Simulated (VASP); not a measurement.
GaSb in VASP 6.6.1, single-point calculation

INCAR

```
IBRION = -1
SIGMA = 0.02
ISMEAR = -1
LASPH = .TRUE.
ENCUT = 45
LWAVE = .FALSE.
NELM = 90
GGA = PE
ISIF = 2
LREAL = .FALSE.
PREC = Accurate
LCHARG = .FALSE.
NSW = 0
EDIFF = 1E-7
NBANDS = 16
```

KPOINTS

```
KPOINTS created by Atomic Simulation Environment
0
Gamma
8 8 8
0 0 0
```

POSCAR

```
Ga Sb
 1.0000000000000000
     0.0000000000000000    3.1796291490000002    3.0658848221000001
     3.0658848221000001    0.0000000000000000    3.0658848221000001
     3.0658848221000001    3.1796291490000002    0.0000000000000000
 Ga  Sb
   1   1
Cartesian
  0.0000000000000000  0.0000000000000000  0.0000000000000000
  1.5329424110500001  1.5898145745000001  1.5329424110500001
```

The recommended PBE PAW datasets give the neutral cell 18 valence electrons.

Command

```
mpirun -np 1 vasp_std
```

OSZICAR

```
N       E                     dE             d eps       ncg     rms          rms(c)
DAV:   1     0.137494843629E+03    0.13749E+03   -0.10979E+03  2320   0.129E+02
DAV:   2     0.129994627013E+03   -0.75002E+01   -0.73000E+01  2224   0.346E+01
DAV:   3     0.129964481388E+03   -0.30146E-01   -0.30144E-01  2128   0.199E+00
DAV:   4     0.129964474049E+03   -0.73390E-05   -0.73388E-05  2088   0.284E-02
```

Standard output (part)

```
POSCAR found type information on POSCAR GaSb
 POSCAR found :  2 types and       2 ions
 LDA part: xc-table for (Slater+PW92), standard interpolation
 POSCAR, INCAR and KPOINTS ok, starting setup
 WAVECAR not read
 entering main loop
|     EEEEEEE  RRRRRR   RRRRRR   OOOOOOO  RRRRRR      ###     ###     ###     |
|     E        R     R  R     R  O     O  R     R     ###     ###     ###     |
|     E        R     R  R     R  O     O  R     R     ###     ###     ###     |
|     EEEEE    RRRRRR   RRRRRR   O     O  RRRRRR       #       #       #      |
|     E        R    R   R    R   O     O  R    R      ###     ###     ###     |
|     EEEEEEE  R     R  R     R  OOOOOOO  R     R     ###     ###     ###     |
|     EDDAV: Call to ZHEGV failed. Returncode = 1 2 16                        |
|       ---->  I REFUSE TO CONTINUE WITH THIS SICK JOB ... BYE!!! <----       |
```

VASP stopped with an error.

Find the fault in these files.

Cutoff far too low. VASP stopped with an error.

Cost: the VASP run behind this (2 atoms in its input) lasted 1.8 s of wall time on one MPI rank of Intel Xeon Platinum 8488C. The host was shared with other jobs.
